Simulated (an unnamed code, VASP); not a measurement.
# Cross-check of Al2O3 (Corundum) between VASP and the unnamed code

Wanted: the spread between two codes on one cell, functional and k mesh. The cell is taken from a series of runs on this material, whose earlier steps may have relaxed, scaled, displaced or heated it; both programs get it as it stands.

Program: the unnamed code. Level of theory: plane waves, with VASP 6.6.1 beside it; PBE with D3(BJ). Results are calculated unless marked as measured.

### Step 1. The starting structure

It takes space group R-3c (No. 167, trigonal). The conventional cell has a = 4.779 Å, b = 4.779 Å, c = 13.036 Å, α = 90.00°, β = 90.00°, γ = 120.00°. Nearest to Al lie 6 O at 1.86 to 1.98 Å. Nearest to O lie 4 Al at 1.86 to 1.98 Å. Farther neighbours and most contacts between anions are not listed.

Structure file:

```cif
data_structure
_symmetry_space_group_name_H-M 'R-3c:H'
_symmetry_Int_Tables_number 167
_cell_length_a 4.7790
_cell_length_b 4.7790
_cell_length_c 13.0356
_cell_angle_alpha 90.000
_cell_angle_beta 90.000
_cell_angle_gamma 120.000
_cell_volume 257.83
loop_
_atom_site_label
_atom_site_type_symbol
_atom_site_symmetry_multiplicity
_atom_site_Wyckoff_symbol
_atom_site_fract_x
_atom_site_fract_y
_atom_site_fract_z
_atom_site_occupancy
Al1 Al 12 c 0.33333 0.66667 0.01874 1
O1 O 18 e 0.30639 0.00000 0.25000 1
```

### Step 2. The unnamed code: zone-centre phonons, PBE with D3(BJ)

The unnamed code runs on its PAW soft_1 files.

Second derivatives magnify differences that forces hide, and they need a tight electronic threshold.

Input file input.yaml:

```yaml
crystal:
  lattice:
    - [2.389482819, 1.3795685487, 4.3451897829]
    - [-2.389482819, 1.3795685487, 4.3451897829]
    - [0.0, -2.7591370975, 4.3451897829]
  atoms:
    - { symbol: Al, position: [0.3520740165, 0.3520740165, 0.3520740165] }
    - { symbol: Al, position: [0.1479259835, 0.1479259835, 0.1479259835] }
    - { symbol: Al, position: [0.6479259835, 0.6479259835, 0.6479259835] }
    - { symbol: Al, position: [0.8520740165, 0.8520740165, 0.8520740165] }
    - { symbol: O, position: [0.5563856018, 0.9436143982, 0.25] }
    - { symbol: O, position: [0.25, 0.5563856018, 0.9436143982] }
    - { symbol: O, position: [0.9436143982, 0.25, 0.5563856018] }
    - { symbol: O, position: [0.4436143982, 0.0563856018, 0.75] }
    - { symbol: O, position: [0.75, 0.4436143982, 0.0563856018] }
    - { symbol: O, position: [0.0563856018, 0.75, 0.4436143982] }
kpoints:
  mp_grid: { grid: [6, 6, 6] }
hamiltonian:
  xc: pbe
  dispersion: d3bj
  pseudopotentials: { kind: paw, paw: { folder: soft_1 } }
scf:
  occupations: { method: fixed }
output:
  eigenvalues: true
phonons:
  method: dfpt
  qmesh: [2, 2, 2]
  temperatures: { t_max: 1000, t_step: 50 }
  qpath:
    path:
      - [[0.0, 0.0, 0.0], [0.5, 0.5, 0.5], [0.76613201, 0.23386799, 0.5]]
      - [[0.5, -0.23386799, 0.23386799], [0.5, 0.0, 0.0], [0.0, 0.0, 0.0], [0.36693399, -0.36693399, 0.0]]
      - [[0.63306601, 0.0, 0.36693399], [0.5, 0.0, 0.5], [0.0, 0.0, 0.0]]
    npoints: 10
  non_analytic_term:
    high_frequency_dielectric_tensor: [[3.2618, 0.0, 0.0], [0.0, 3.2618, 0.0], [0.0, 0.0, 3.227]]
    born_effective_charges:
      - { species: Al, tensor: [[2.9851, -0.0342, 0.0], [0.0342, 2.9851, 0.0], [0.0, 0.0, 2.953]] }
      - { species: Al, tensor: [[2.9851, 0.0342, 0.0], [-0.0342, 2.9851, 0.0], [0.0, 0.0, 2.953]] }
      - { species: Al, tensor: [[2.9851, -0.0342, 0.0], [0.0342, 2.9851, 0.0], [0.0, 0.0, 2.953]] }
      - { species: Al, tensor: [[2.9851, 0.0342, 0.0], [-0.0342, 2.9851, 0.0], [0.0, 0.0, 2.953]] }
      - { species: O, tensor: [[-2.091, 0.0, 0.0], [0.0, -1.8892, 0.2721], [0.0, 0.3669, -1.9687]] }
      - { species: O, tensor: [[-1.9396, 0.0874, -0.2357], [0.0874, -2.0405, -0.1361], [-0.3177, -0.1834, -1.9687]] }
      - { species: O, tensor: [[-1.9396, -0.0874, 0.2357], [-0.0874, -2.0405, -0.1361], [0.3177, -0.1834, -1.9687]] }
      - { species: O, tensor: [[-2.091, 0.0, 0.0], [0.0, -1.8892, 0.2721], [0.0, 0.3669, -1.9687]] }
      - { species: O, tensor: [[-1.9396, 0.0874, -0.2357], [0.0874, -2.0405, -0.1361], [-0.3177, -0.1834, -1.9687]] }
      - { species: O, tensor: [[-1.9396, -0.0874, 0.2357], [-0.0874, -2.0405, -0.1361], [0.3177, -0.1834, -1.9687]] }
    source: "zone-centre run at this cell"
```

Run with:

```
dft run input.yaml --threads 4 --pin off --max-ram 8192MiB --backend cpu --events-out ev --progress --plain --runs-dir out
```

Numbers of over 12 decimals in the logs are rounded to 6 here.

Log:

```text
Warning: phonons: the dynamical matrix that this run interpolates holds no multipole term above the dipole-dipole one, and a site of this crystal is no centre of inversion, so its interpolated transverse optical and acoustic branches and sound speeds can stay off near Gamma, and the density of states and the thermodynamics with them. What a run solves at a wave vector of phonons.qpoints, Gamma apart, where the deck admits one, is free of this, and under fd what a larger phonons.supercell samples
Engine: dft, x86_64-unknown-linux-gnu
Pseudopotentials: kind: paw
Pseudopotential: Al, paw, valence charge 3, recommended cutoff 420 eV (normal), soft_1/Al.paw
Pseudopotential: O, paw, valence charge 6, recommended cutoff 420 eV (normal), soft_1/O.paw
Functional definition: PBE
  parameter kappa = 0.804
  parameter beta = 0.066725
  exchange = pbe_x(kappa = kappa, mu = beta*pi^2/3)
  correlation = pbe_c(beta = beta)
Crystal: 10 atoms, lattice volume = 85.942 Å³
Basis set: ecut = 420 eV, 1665 PW (Γ), exchange–correlation on 72×72×72 points (8 copies of the dense FFT grid, shifted against one another)
Bands: 34, of which v1, the nominal top of the filled ones, is band 24 counted from 1 (23 counted from 0)
Symmetry: 12 space group operations
k-points: 32 of 216
Non-local potential: Al, projectors of the file, l = 0: 2, l = 1: 2, l = 2: 1
Non-local potential: O, projectors of the file, l = 0: 2, l = 1: 2, l = 2: 1
PAW form: soft (Blöchl's): semilocal exchange-correlation on the pseudo side does not see the compensation charge
PAW one-centre angular grid: Al, 110 points (default); XC on 64 Gauss nodes
PAW one-centre angular grid: O, 110 points (default); XC on 64 Gauss nodes
Initial density: superposition of atomic densities (chi_scale 0.1, normalization cell, long waves kept (reshape's long-wave potential 0.00 eV rms))
Initial wavefunctions: pseudopotential atomic-orbital guess
Functional: x = pbe(κ = 0.804, μ = 0.219515), c = pbe(β = 0.066725)
SCF iter   1: F=—  HF=-5575.601995 eV  |F-HF|=—  |Δ(HF+E_count)|=         —  Δρ=1.30e-1  dr2=1.36e1  ethr=3.10e-3  ⟨swp⟩=5.1  Hψ=4090  notcnv=0  defer=224
preconditioner: auto → Resta (q_TF=auto, 2.476 Å⁻¹)  ε∞=3.3  [insulator: Δε(μ)=7.083 eV  Ē_g=18.384 eV  n_scr=20 (ndim 8)  ℏωp=27.8 eV  f_vac=0.000  ε∞_Penn≈3.3]
SCF iter   2: F=—  HF=-5572.067706 eV  |F-HF|=—  |Δ(HF+E_count)|=    3.53e0  Δρ=4.28e-2  dr2=7.67e-1  ethr=3.10e-3  ⟨swp⟩=2.8  Hψ=2337  notcnv=0  defer=231
SCF iter   3: F=—  HF=-5571.976973 eV  |F-HF|=—  |Δ(HF+E_count)|=   9.07e-2  Δρ=2.20e-2  dr2=2.35e-1  ethr=1.60e-3  ⟨swp⟩=1.9  Hψ=1013  notcnv=0  defer=250
SCF iter   4: F=—  HF=-5571.975141 eV  |F-HF|=—  |Δ(HF+E_count)|=   1.83e-3  Δρ=1.47e-3  dr2=9.60e-4  ethr=4.90e-4  ⟨swp⟩=3.0  Hψ=1779  notcnv=0  defer=254
SCF iter   5: F=—  HF=-5571.976597 eV  |F-HF|=—  |Δ(HF+E_count)|=   1.46e-3  Δρ=1.99e-4  dr2=4.10e-5  ethr=2.00e-6  ⟨swp⟩=2.0  Hψ=1691  notcnv=0  defer=256
SCF iter   6: F=—  HF=-5571.976653 eV  |F-HF|=—  |Δ(HF+E_count)|=   5.53e-5  Δρ=4.93e-5  dr2=2.31e-6  ethr=8.54e-8  ⟨swp⟩=2.0  Hψ=1723  notcnv=0  defer=245
SCF iter   7: F=—  HF=-5571.976654 eV  |F-HF|=—  |Δ(HF+E_count)|=   1.66e-6  Δρ=5.69e-6  dr2=1.83e-8  ethr=4.82e-9  ⟨swp⟩=2.0  Hψ=1827  notcnv=0  defer=164
SCF iter   8: F=—  HF=-5571.976654 eV  |F-HF|=—  |Δ(HF+E_count)|=   2.11e-8  Δρ=9.92e-7  dr2=7.37e-10  ethr=3.82e-11  ⟨swp⟩=2.2  Hψ=1659  notcnv=0  defer=164
SCF iter   9: F=—  HF=-5571.976654 eV  |F-HF|=—  |Δ(HF+E_count)|=  6.21e-10  Δρ=1.56e-7  dr2=1.62e-11  ethr=1.53e-12  ⟨swp⟩=2.5  Hψ=1731  notcnv=0  defer=164
SCF iter  10: F=-5571.976654 eV  HF=-5571.976654 eV  |F-HF|=0.00e0  |Δ(HF+E_count)|=  1.27e-11  Δρ=2.80e-8  dr2=4.39e-13  ethr=1.00e-12  ⟨swp⟩=14.5  Hψ=7122  notcnv=0
SCF 1 converged in 10 iterations: F = -5571.976654 eV  dr2 = 4.39e-13
  greatest PAW one-centre occupation: 0.858 electrons in one spin orbital (limit 2), on the O atom at site 9 (counted from 0), in its partial waves of l = 0
NSCF: frozen V_eff on 32 k-points
NSCF: frozen V_eff on 112 k-points
DFPT response loops at q = (0, 0, 0) (fractional): preconditioner auto → none (the input reference at scf.mixing.eps_inf says where Resta's filter doesn't serve); β = 0.50; Broyden in place of MSR1
NSCF: frozen V_eff on 224 k-points
DFPT response loops at q = (0, 0, -0.5) (fractional): preconditioner auto → Resta (q_TF=auto, 2.476 Å⁻¹)  ε∞=3.1 (no band partly filled); β = 1.00, the filter's whole step (`scf.mixing.beta` (0.50) is not read by the response loops at its default; to damp them type it under 1.00, their step now; it binds the ground state too); Broyden in place of MSR1
NSCF: frozen V_eff on 224 k-points
DFPT response loops at q = (0, -0.5, -0.5) (fractional): preconditioner auto → none (the input reference at scf.mixing.eps_inf says where Resta's filter doesn't serve); β = 0.50; Broyden in place of MSR1
NSCF: frozen V_eff on 224 k-points
DFPT response loops at q = (-0.5, -0.5, -0.5) (fractional): preconditioner auto → Resta (q_TF=auto, 2.476 Å⁻¹)  ε∞=3.1 (no band partly filled); β = 1.00, the filter's whole step (`scf.mixing.beta` (0.50) is not read by the response loops at its default; to damp them type it under 1.00, their step now; it binds the ground state too); Broyden in place of MSR1
SCF converged after 10 iterations
Free energy (F): -5571.976654 eV
Harris-Foulkes:  -5571.976654 eV  (|F-HF|=0.00e0)
Internal energy: -5571.976654 eV  (E = F + TS)
E sigma→0 (E₀):  -5571.976654 eV
Fermi energy:    7.570134 eV
--- Per-component energies (eV) ---
  E_band       = 60.003915
  E_kinetic    = 1140.368727
  E_local      = -1973.027547  (includes V_loc(G=0)·N_el)
  E_nonlocal   = 350.973734
  E_hartree    = 750.653563
  E_xc         = -591.918225
  E_vxc        = -680.682127  (∫ρ·V_xc dr)
  E_paw        = -2857.907993  (= ΣΔE_a)
  E_vpaw       = -278.940794  (= ΣTr[D̂ρ^β])
  E_aug_tail   = 0.004764  (compensation charges beyond the density's cutoff)
  E_ewald      = -2388.781877
  E_disp       = -2.341801  (pairwise vdW)
  E_smearing   = -0.000000  (= −TS)
  E_closure    = 0.000000  (closes the sum)
  Σ components = -5571.976654   (vs F -5571.976654, Δ=0.00e0)
--- Band table (eV; the first three rows and the last of 32) ---
  k-point 0: bands = [... 20 lower, 7.0838, 7.5266, 7.5266, 7.5701, 13.6549, 16.6420, 18.2050, 19.0315, ... 6 higher]
  k-point 1: bands = [... 20 lower, 6.8983, 7.2288, 7.4885, 7.5214, 14.2865, 17.1433, 17.7868, 18.6967, ... 6 higher]
  k-point 2: bands = [... 20 lower, 6.7389, 7.0313, 7.3455, 7.3896, 15.6016, 17.2908, 17.6451, 17.9824, ... 6 higher]
  k-point 31: bands = [... 20 lower, 7.1952, 7.1952, 7.1952, 7.1952, 16.1312, 16.1312, 18.6051, 18.6051, ... 6 higher]
--- Phonons (Γ-DFPT): 5 representative perturbations + reference (Σ response iterations 15) ---
  ASR residual: 1.841e-5 → 0.000e0 eV/Å²; symmetrization residual: 3.290e-5 eV/Å²
  pairwise dispersion correction: d3bj (s6 = 1.0, s8 = 0.7875, a1 = 0.4289, a2_bohr = 4.4407), with the weights of each atom's references fixed at the reference crystal's, and the forces and stress that the weights' published response gives there kept as a pressure on the atom's counted neighbours (hamiltonian.dispersion)
  ASR residual per site (eV/Å²): 8.97e-6 8.97e-6 8.97e-6 8.97e-6 1.84e-5 1.20e-5 1.20e-5 1.84e-5 1.20e-5 1.20e-5
  Γ frequencies (cm⁻¹): 0.00 0.00 0.00 296.03 364.71 364.71 375.01 375.01 382.28 404.64 419.45 419.45 425.81 425.81 433.67 433.67 521.05 558.43 558.43 563.96 563.96 571.79 589.81 618.79 618.79 627.26 677.82 735.30 735.30 737.20
--- Phonons (arbitrary-q DFPT): 4 irreducible q on the 2×2×2 mesh ---
  q = [0.0000, 0.0000, 0.0000] (star 1, of the zone-centre solve; hermiticity 3.42e-6, symmetrization 3.26e-7): -0.00 -0.00 -0.00 296.03 364.71 364.71 375.01 375.01 382.28 404.64 419.45 419.45 425.81 425.81 433.67 433.67 521.05 558.43 558.43 563.96 563.96 571.79 589.81 618.79 618.79 627.26 677.82 735.30 735.30 737.20
  q = [0.0000, 0.0000, -0.5000] (star 3, 9 solved perturbations in 876 linear systems a pass and spin channel, the states on 112 of 216 k-point pairs; hermiticity 4.23e-6, symmetrization 1.20e-6): 224.48 224.48 239.24 239.24 303.18 303.18 361.94 361.94 395.29 395.29 431.87 431.87 447.70 447.70 487.20 487.20 513.91 513.91 531.06 531.06 570.45 570.45 613.66 613.66 644.83 644.83 739.02 739.02 809.19 809.19
  q = [0.0000, -0.5000, -0.5000] (star 3, 8 solved perturbations in 852 linear systems a pass and spin channel, the states on 112 of 216 k-point pairs; hermiticity 4.36e-6, symmetrization 1.10e-6): 213.76 252.38 272.61 295.90 322.24 337.46 345.96 352.73 357.54 376.84 381.42 422.91 424.96 438.50 465.61 470.53 481.23 531.86 538.72 551.39 601.76 608.76 618.79 646.00 649.45 693.03 735.70 743.27 750.01 793.57
  q = [-0.5000, -0.5000, -0.5000] (star 1, 5 solved perturbations in 356 linear systems a pass and spin channel, the states on 112 of 216 k-point pairs; hermiticity 2.82e-6, symmetrization 2.46e-7): 217.42 217.42 217.42 217.42 315.46 315.46 388.54 388.54 411.14 411.14 411.14 411.14 498.08 498.08 498.08 498.08 523.25 523.25 523.99 523.99 523.99 523.99 650.30 650.30 682.56 682.56 682.56 682.56 816.80 816.80
  sum rule: each row above includes the acoustic sum rule's correction from the zone centre's row sums; it moved no ω² by more than (0.56 cm⁻¹)²
  mesh force constants: q→R imaginary residual 1.21e-17; ASR residual 1.841e-5 → 0.000e0 eV/Å²; symmetrization residual 1.776e-14 eV/Å²
  interpolated dispersion: 74 rows × 30 modes
  density of states and harmonic sums: on the 16×16×16 q-mesh, interpolated from the force constants of a 2×2×2 supercell (with the dipole–dipole term of supplied tensors)
  largest difference from the sums on the solved wave vectors: F 5.81e-2 eV, S 9.13e-5 and C_V 3.14e-5 eV/K
  zero-point energy: 0.906892 eV/cell   skipped modes (ω ≤ 0): 3   left out of the sums: 2.44e-5 of the cell's modes: C_V's classical limit lies that fraction below 3 k_B per atom; for a crystal, a wire or a layer, F and S can be off by more, and a phonons.interpolated_qmesh denser along its periods is the remedy for the sampling
```

Wall time 5.7 min (4 threads of Intel Xeon at 2.50GHz (Skylake/Cascade Lake), shared host); peak memory 1.1 GiB.

Reading the cycles: dr2 is the Hartree energy of the density residual (eV), the measure of convergence; HF is the Harris–Foulkes estimate of the energy, which meets the free energy F at convergence.

[end of part 1 of 3]

[Lines on the potential files, build, host, timing and source positions are cut from VASP's logs without a mark.]

[Logs are printed without paths, hosts, clocks, repeated set-up lines and the standing remarks that a program may print on its own settings, such as how far it seeks lower states.]

[Hosts, paths, dates, database ids (printed as entryN), source tags and the programs' standing remarks are cut or masked in the printed files.]

[VASP runs that did not converge can be left out without a line of their own.]
